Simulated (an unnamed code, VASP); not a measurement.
## Cross-check of BaTe between VASP and the unnamed code

Aim: how closely do two programs agree when they are given the same cell, functional and k mesh? The cell is taken from a series of VASP runs on this material, whose earlier steps may have relaxed, scaled or displaced it; both programs get it as it stands.

Program: the unnamed code. Level of theory: plane waves, with VASP 6.6.1 beside it; zone-centre phonons at LDA and relaxation of cell and atoms at r2SCAN. Results are calculated unless marked as measured.

### Step 1. Set-up

Symmetry: Fm-3m, No. 225, cubic system. The conventional cell has a = 6.826 Å, b = 6.826 Å, c = 6.826 Å, α = 90.00°, β = 90.00°, γ = 90.00°. Nearest to Ba lie 6 Te at 3.41 Å. Nearest to Te lie 6 Ba at 3.41 Å. Farther neighbours and most contacts between anions are not listed.

### Step 2. The unnamed code: zone-centre phonons, LDA

The unnamed code runs on its default PAW (the set named soft_2) files.

Second derivatives magnify differences that forces hide, and they need a tight electronic threshold.

The input, input.yaml:

```yaml
crystal:
  lattice:
    - [0.0, 3.4130103676, 3.4130103676]
    - [3.4130103676, 0.0, 3.4130103676]
    - [3.4130103676, 3.4130103676, 0.0]
  atoms:
    - { symbol: Ba, position: [0.0, 0.0, 0.0] }
    - { symbol: Te, position: [0.5, 0.5, 0.5] }
hamiltonian:
  xc: lda
  pseudopotentials: { kind: paw }
kpoints:
  mp_grid: { grid: [10, 10, 10] }
scf:
  occupations: { method: fixed }
phonons:
  method: dfpt
  qpoints: [[0, 0, 0]]
  dielectric: true
  rigid_motions: translations
```

The run is started by

```sh
$ dft run input.yaml --threads 4 --pin off --max-ram 9216MiB --backend cpu --events-out ev --progress --plain --runs-dir out
```

Numbers of over 12 decimals in the logs are rounded to 6 here.

Output:

```text
Engine: dft, aarch64-unknown-linux-gnu
Pseudopotentials: kind: paw
Pseudopotential: Ba, paw, valence charge 10, recommended cutoff 420 eV (normal), Ba.paw
Pseudopotential: Te, paw, valence charge 16, recommended cutoff 420 eV (normal), Te.paw
Functional definition: SPW92
  exchange = slater_x
  correlation = pw_c
Crystal: 2 atoms, lattice volume = 79.514 Å³
Basis set: ecut = 420 eV, 1471 PW (Γ), exchange–correlation on 72×72×72 points (8 copies of the dense FFT grid, shifted against one another)
Bands: 17, of which v1, the nominal top of the filled ones, is band 13 counted from 1 (12 counted from 0)
Symmetry: 48 space group operations
k-points: 102 of 1000 (irreducible under 8 space group operations, time reversal used)
Non-local potential: Ba, projectors of the file, l = 0: 3, l = 1: 2, l = 2: 2, l = 3: 2
Non-local potential: Te, projectors of the file, l = 0: 2, l = 1: 2, l = 2: 2, l = 3: 2
PAW form: soft (Blöchl's): semilocal exchange-correlation on the pseudo side does not see the compensation charge
PAW frozen core: Ba, regenerated for the run's functional, and the local potential with it (the file was generated under x = pbe(κ = 0.804, μ = 0.219515), c = pbe(β = 0.066725))
PAW frozen core: Te, regenerated for the run's functional, and the local potential with it (the file was generated under x = pbe(κ = 0.804, μ = 0.219515), c = pbe(β = 0.066725))
PAW one-centre angular grid: Ba, 194 points (default); XC on 64 Gauss nodes
PAW one-centre angular grid: Te, 590 points (default); XC on 64 Gauss nodes
Initial density: superposition of atomic densities (neutral atoms: chi_scale 0, normalization atom), corrected by the library's trained network
Initial wavefunctions: pseudopotential atomic-orbital guess
Functional: x = slater, c = lda
SCF iter   1: F=—  HF=-12610.408165 eV  |F-HF|=—  |Δ(HF+E_count)|=         —  Δρ=3.71e-3  dr2=6.07e-3  ethr=1.77e-3  ⟨swp⟩=5.8  Hψ=8665  notcnv=0  defer=162
preconditioner: auto → none  [insulator: Δε(μ)=1.291 eV  Ē_g=11.231 eV  n_scr=14 (ndim 8)  ℏωp=15.6 eV  f_vac=0.005  ε∞_Penn≈2.9]
SCF iter   2: F=—  HF=-12610.405841 eV  |F-HF|=—  |Δ(HF+E_count)|=   2.32e-3  Δρ=1.74e-3  dr2=9.58e-4  ethr=2.34e-5  ⟨swp⟩=3.3  Hψ=4053  notcnv=0  defer=198
SCF iter   3: F=—  HF=-12610.405822 eV  |F-HF|=—  |Δ(HF+E_count)|=   1.91e-5  Δρ=4.31e-4  dr2=1.20e-4  ethr=3.69e-6  ⟨swp⟩=2.0  Hψ=2347  notcnv=0  defer=197
SCF iter   4: F=—  HF=-12610.405809 eV  |F-HF|=—  |Δ(HF+E_count)|=   1.34e-5  Δρ=4.59e-5  dr2=1.80e-6  ethr=4.63e-7  ⟨swp⟩=2.5  Hψ=2772  notcnv=0  defer=183
SCF iter   5: F=—  HF=-12610.405807 eV  |F-HF|=—  |Δ(HF+E_count)|=   2.25e-6  Δρ=1.41e-5  dr2=2.63e-7  ethr=6.94e-9  ⟨swp⟩=2.0  Hψ=3060  notcnv=0  defer=51
SCF iter   6: F=—  HF=-12610.405807 eV  |F-HF|=—  |Δ(HF+E_count)|=   1.19e-7  Δρ=4.54e-6  dr2=2.57e-8  ethr=1.01e-9  ⟨swp⟩=2.0  Hψ=3060  notcnv=0  defer=49
SCF iter   7: F=—  HF=-12610.405806 eV  |F-HF|=—  |Δ(HF+E_count)|=   1.21e-8  Δρ=4.50e-7  dr2=3.54e-10  ethr=9.87e-11  ⟨swp⟩=2.0  Hψ=3060  notcnv=0  defer=49
SCF iter   8: F=-12610.405806 eV  HF=-12610.405806 eV  |F-HF|=2.91e-11  |Δ(HF+E_count)|=  1.51e-10  Δρ=1.26e-7  dr2=2.38e-11  ethr=1.00e-12  ⟨swp⟩=9.9  Hψ=13221  notcnv=0
SCF 1 converged in 8 iterations: F = -12610.405806 eV  dr2 = 2.38e-11
  greatest PAW one-centre occupation: 0.999 electrons in one spin orbital (limit 2), on the Te atom at site 1 (counted from 0), in its partial waves of l = 2
NSCF: frozen V_eff on 2 k-points
DFPT response loops at Γ: preconditioner auto → none (the input reference at scf.mixing.eps_inf says where Resta's filter doesn't serve); β = 0.50; Broyden in place of MSR1
── the response to a field inside a basis, on 10×10×10 k-points: an SCF that follows is theirs, and a resumed run solves both again ──
Bands: 14, of which v1, the nominal top of the filled ones, is band 13 counted from 1 (12 counted from 0)
k-points: 110 of 1000 (irreducible under 12 space group operations)
Initial density: handed on by an earlier stage of this run
Initial wavefunctions: pseudopotential atomic-orbital guess (no wavefunctions were taken with the density)
Eigensolver: Dense (110 Hₖ)
SCF iter   1: F=—  HF=-12610.404442 eV  |F-HF|=—  |Δ(HF+E_count)|=         —  Δρ=6.81e-5  dr2=6.55e-7  ethr=1.00e-1
preconditioner: auto → none  [insulator: Δε(μ)=1.438 eV  Ē_g=9.794 eV  n_scr=14 (ndim 8)  ℏωp=15.6 eV  f_vac=0.002  ε∞_Penn≈3.5]
SCF iter   2: F=—  HF=-12610.404442 eV  |F-HF|=—  |Δ(HF+E_count)|=   2.77e-7  Δρ=3.23e-5  dr2=1.89e-7  ethr=2.52e-9
SCF iter   3: F=-12610.404442 eV  HF=-12610.404442 eV  |F-HF|=3.22e-8  |Δ(HF+E_count)|=   6.20e-8  Δρ=6.25e-6  dr2=3.99e-8  ethr=7.25e-10
SCF 1 converged in 3 iterations: F = -12610.404442 eV  dr2 = 3.99e-8
DFPT response loops at Γ: mixed as the last ones told, above
SCF converged after 8 iterations
Free energy (F): -12610.405806 eV
Harris-Foulkes:  -12610.405806 eV  (|F-HF|=2.91e-11)
Internal energy: -12610.405806 eV  (E = F + TS)
E sigma→0 (E₀):  -12610.405806 eV
Fermi energy:    6.928762 eV
--- Per-component energies (eV) ---
  E_band       = -319.485545
  E_kinetic    = 352.553109
  E_local      = -1776.712785  (includes V_loc(G=0)·N_el)
  E_nonlocal   = -244.086315
  E_hartree    = 1006.880400
  E_xc         = -292.156552
  E_vxc        = -242.579557  (∫ρ·V_xc dr)
  E_paw        = -9568.441080  (= ΣΔE_a)
  E_vpaw       = -422.420318  (= ΣTr[D̂ρ^β])
  E_aug_tail   = -0.000219  (compensation charges beyond the density's cutoff)
  E_ewald      = -2089.403541
  E_core_change = 0.961177  (= ΣΔE_core)
  E_smearing   = -0.000000  (= −TS)
  E_closure    = -0.000000  (closes the sum)
  Σ components = -12610.405806   (vs F -12610.405806, Δ=0.00e0)
--- Band table (eV; the first three rows and the last of 102) ---
  k-point 0: bands = [... 9 lower, -2.8262, 6.9288, 6.9288, 6.9288, 9.7943, 9.7943, 9.7943, 9.9849]
  k-point 1: bands = [... 9 lower, -2.7154, 6.5429, 6.7539, 6.7539, 9.8049, 9.9289, 9.9289, 10.4600]
  k-point 2: bands = [... 9 lower, -2.4499, 5.8089, 6.3837, 6.3837, 9.8695, 10.2934, 10.2934, 11.4922]
  k-point 101: bands = [... 9 lower, -2.3281, 5.6298, 5.9319, 6.1012, 9.7505, 11.0368, 11.9097, 12.4311]
--- Phonons (Γ-DFPT): 2 representative perturbations + reference, on 102 of 1000 k-points (Σ response iterations 6) ---
  k mesh reduced under 8 symmetry operations, with k and −k counted as one. Each operation leaves every solved perturbation unchanged. A smaller set is not considered because the run solves the response to a homogeneous field
  ASR residual: 1.946e-4 → 0.000e0 eV/Å²; symmetrization residual: 1.680e-5 eV/Å²
  ASR residual per site (eV/Å²): 1.28e-5 1.95e-4
  Γ frequencies (cm⁻¹): 0.00 0.00 0.00 103.25 103.25 103.25
  ε∞ (high-frequency dielectric tensor):
        6.538421    -0.000000     0.000000
       -0.000000     6.538421    -0.000000
        0.000000    -0.000000     6.538421
  ε⁰ (static dielectric tensor: ions relaxed, cell fixed):
       12.420575    -0.000000     0.000000
       -0.000000    12.420575    -0.000000
        0.000000    -0.000000    12.420575
  ε⁰ − ε∞ (ionic part):
        5.882154    -0.000000     0.000000
       -0.000000     5.882154    -0.000000
        0.000000    -0.000000     5.882154
  softest optical mode at Γ: 103.25 cm⁻¹; the repairs (sum rule, projections) moved no ω² at Γ by more than (0.79 cm⁻¹)²
  Born effective charges Z* (e; rows j = field, columns β = displacement):
    site 0:
         2.58892   -0.00000   -0.00000
        -0.00000    2.58892   -0.00000
         0.00000   -0.00000    2.58892
    site 1:
        -2.58892    0.00000    0.00000
         0.00000   -2.58892    0.00000
        -0.00000    0.00000   -2.58892
  Z* charge neutrality: 1.385e-3 e pre-enforcement
  solved inside a basis spanned on kpoints, on 10×10×10 k-points, its susceptibility summed on 14×14×14: ε∞ is read to err by 1.8e-2, Z* by 1.8e-2 e (field_mesh: kpoints solves on kpoints); Z* is corrected for what the basis lacks
  optical modes at Γ without the LO–TO term, one row a degenerate level:
      ω (cm⁻¹)  modes    IR ((D/Å)²/amu)
        103.25      3             7.0136
  optical modes at Γ + LO–TO along q̂ = [1.0000, 0.0000, 0.0000]:
      ω (cm⁻¹)  modes    IR ((D/Å)²/amu)
        103.25      2             4.6757
        142.31      1             2.3379
  optical modes at Γ + LO–TO along q̂ = [0.0000, 1.0000, 0.0000]:
      ω (cm⁻¹)  modes    IR ((D/Å)²/amu)
        103.25      2             4.6757
        142.31      1             2.3379
  optical modes at Γ + LO–TO along q̂ = [0.0000, 0.0000, 1.0000]:
      ω (cm⁻¹)  modes    IR ((D/Å)²/amu)
        103.25      2             4.6757
        142.31      1             2.3379
--- Phonons (arbitrary-q DFPT): 1 explicit q-point ---
  q = [0, 0, 0] (of the zone-centre solve; hermiticity 1.30e-5, symmetrization 1.86e-12): -0.00 -0.00 0.00 103.25 103.25 103.25
  sum rule: each row above includes the acoustic sum rule's correction from the zone centre's row sums; it moved no ω² by more than (0.64 cm⁻¹)²
```

Elapsed: 40 s, on 4 threads of Arm Neoverse V2, shared host; peak memory 0.84 GiB.

(Part 1 of 3 ends here.)

[Lines on the potential files, build, host, timing and source positions are cut from VASP's logs without a mark.]

[Logs are printed without paths, hosts, clocks, repeated set-up lines and the standing remarks that a program may print on its own settings, such as how far it seeks lower states.]

[Hosts, paths, dates, database ids (printed as entryN), source tags and the programs' standing remarks are cut or masked in the printed files.]
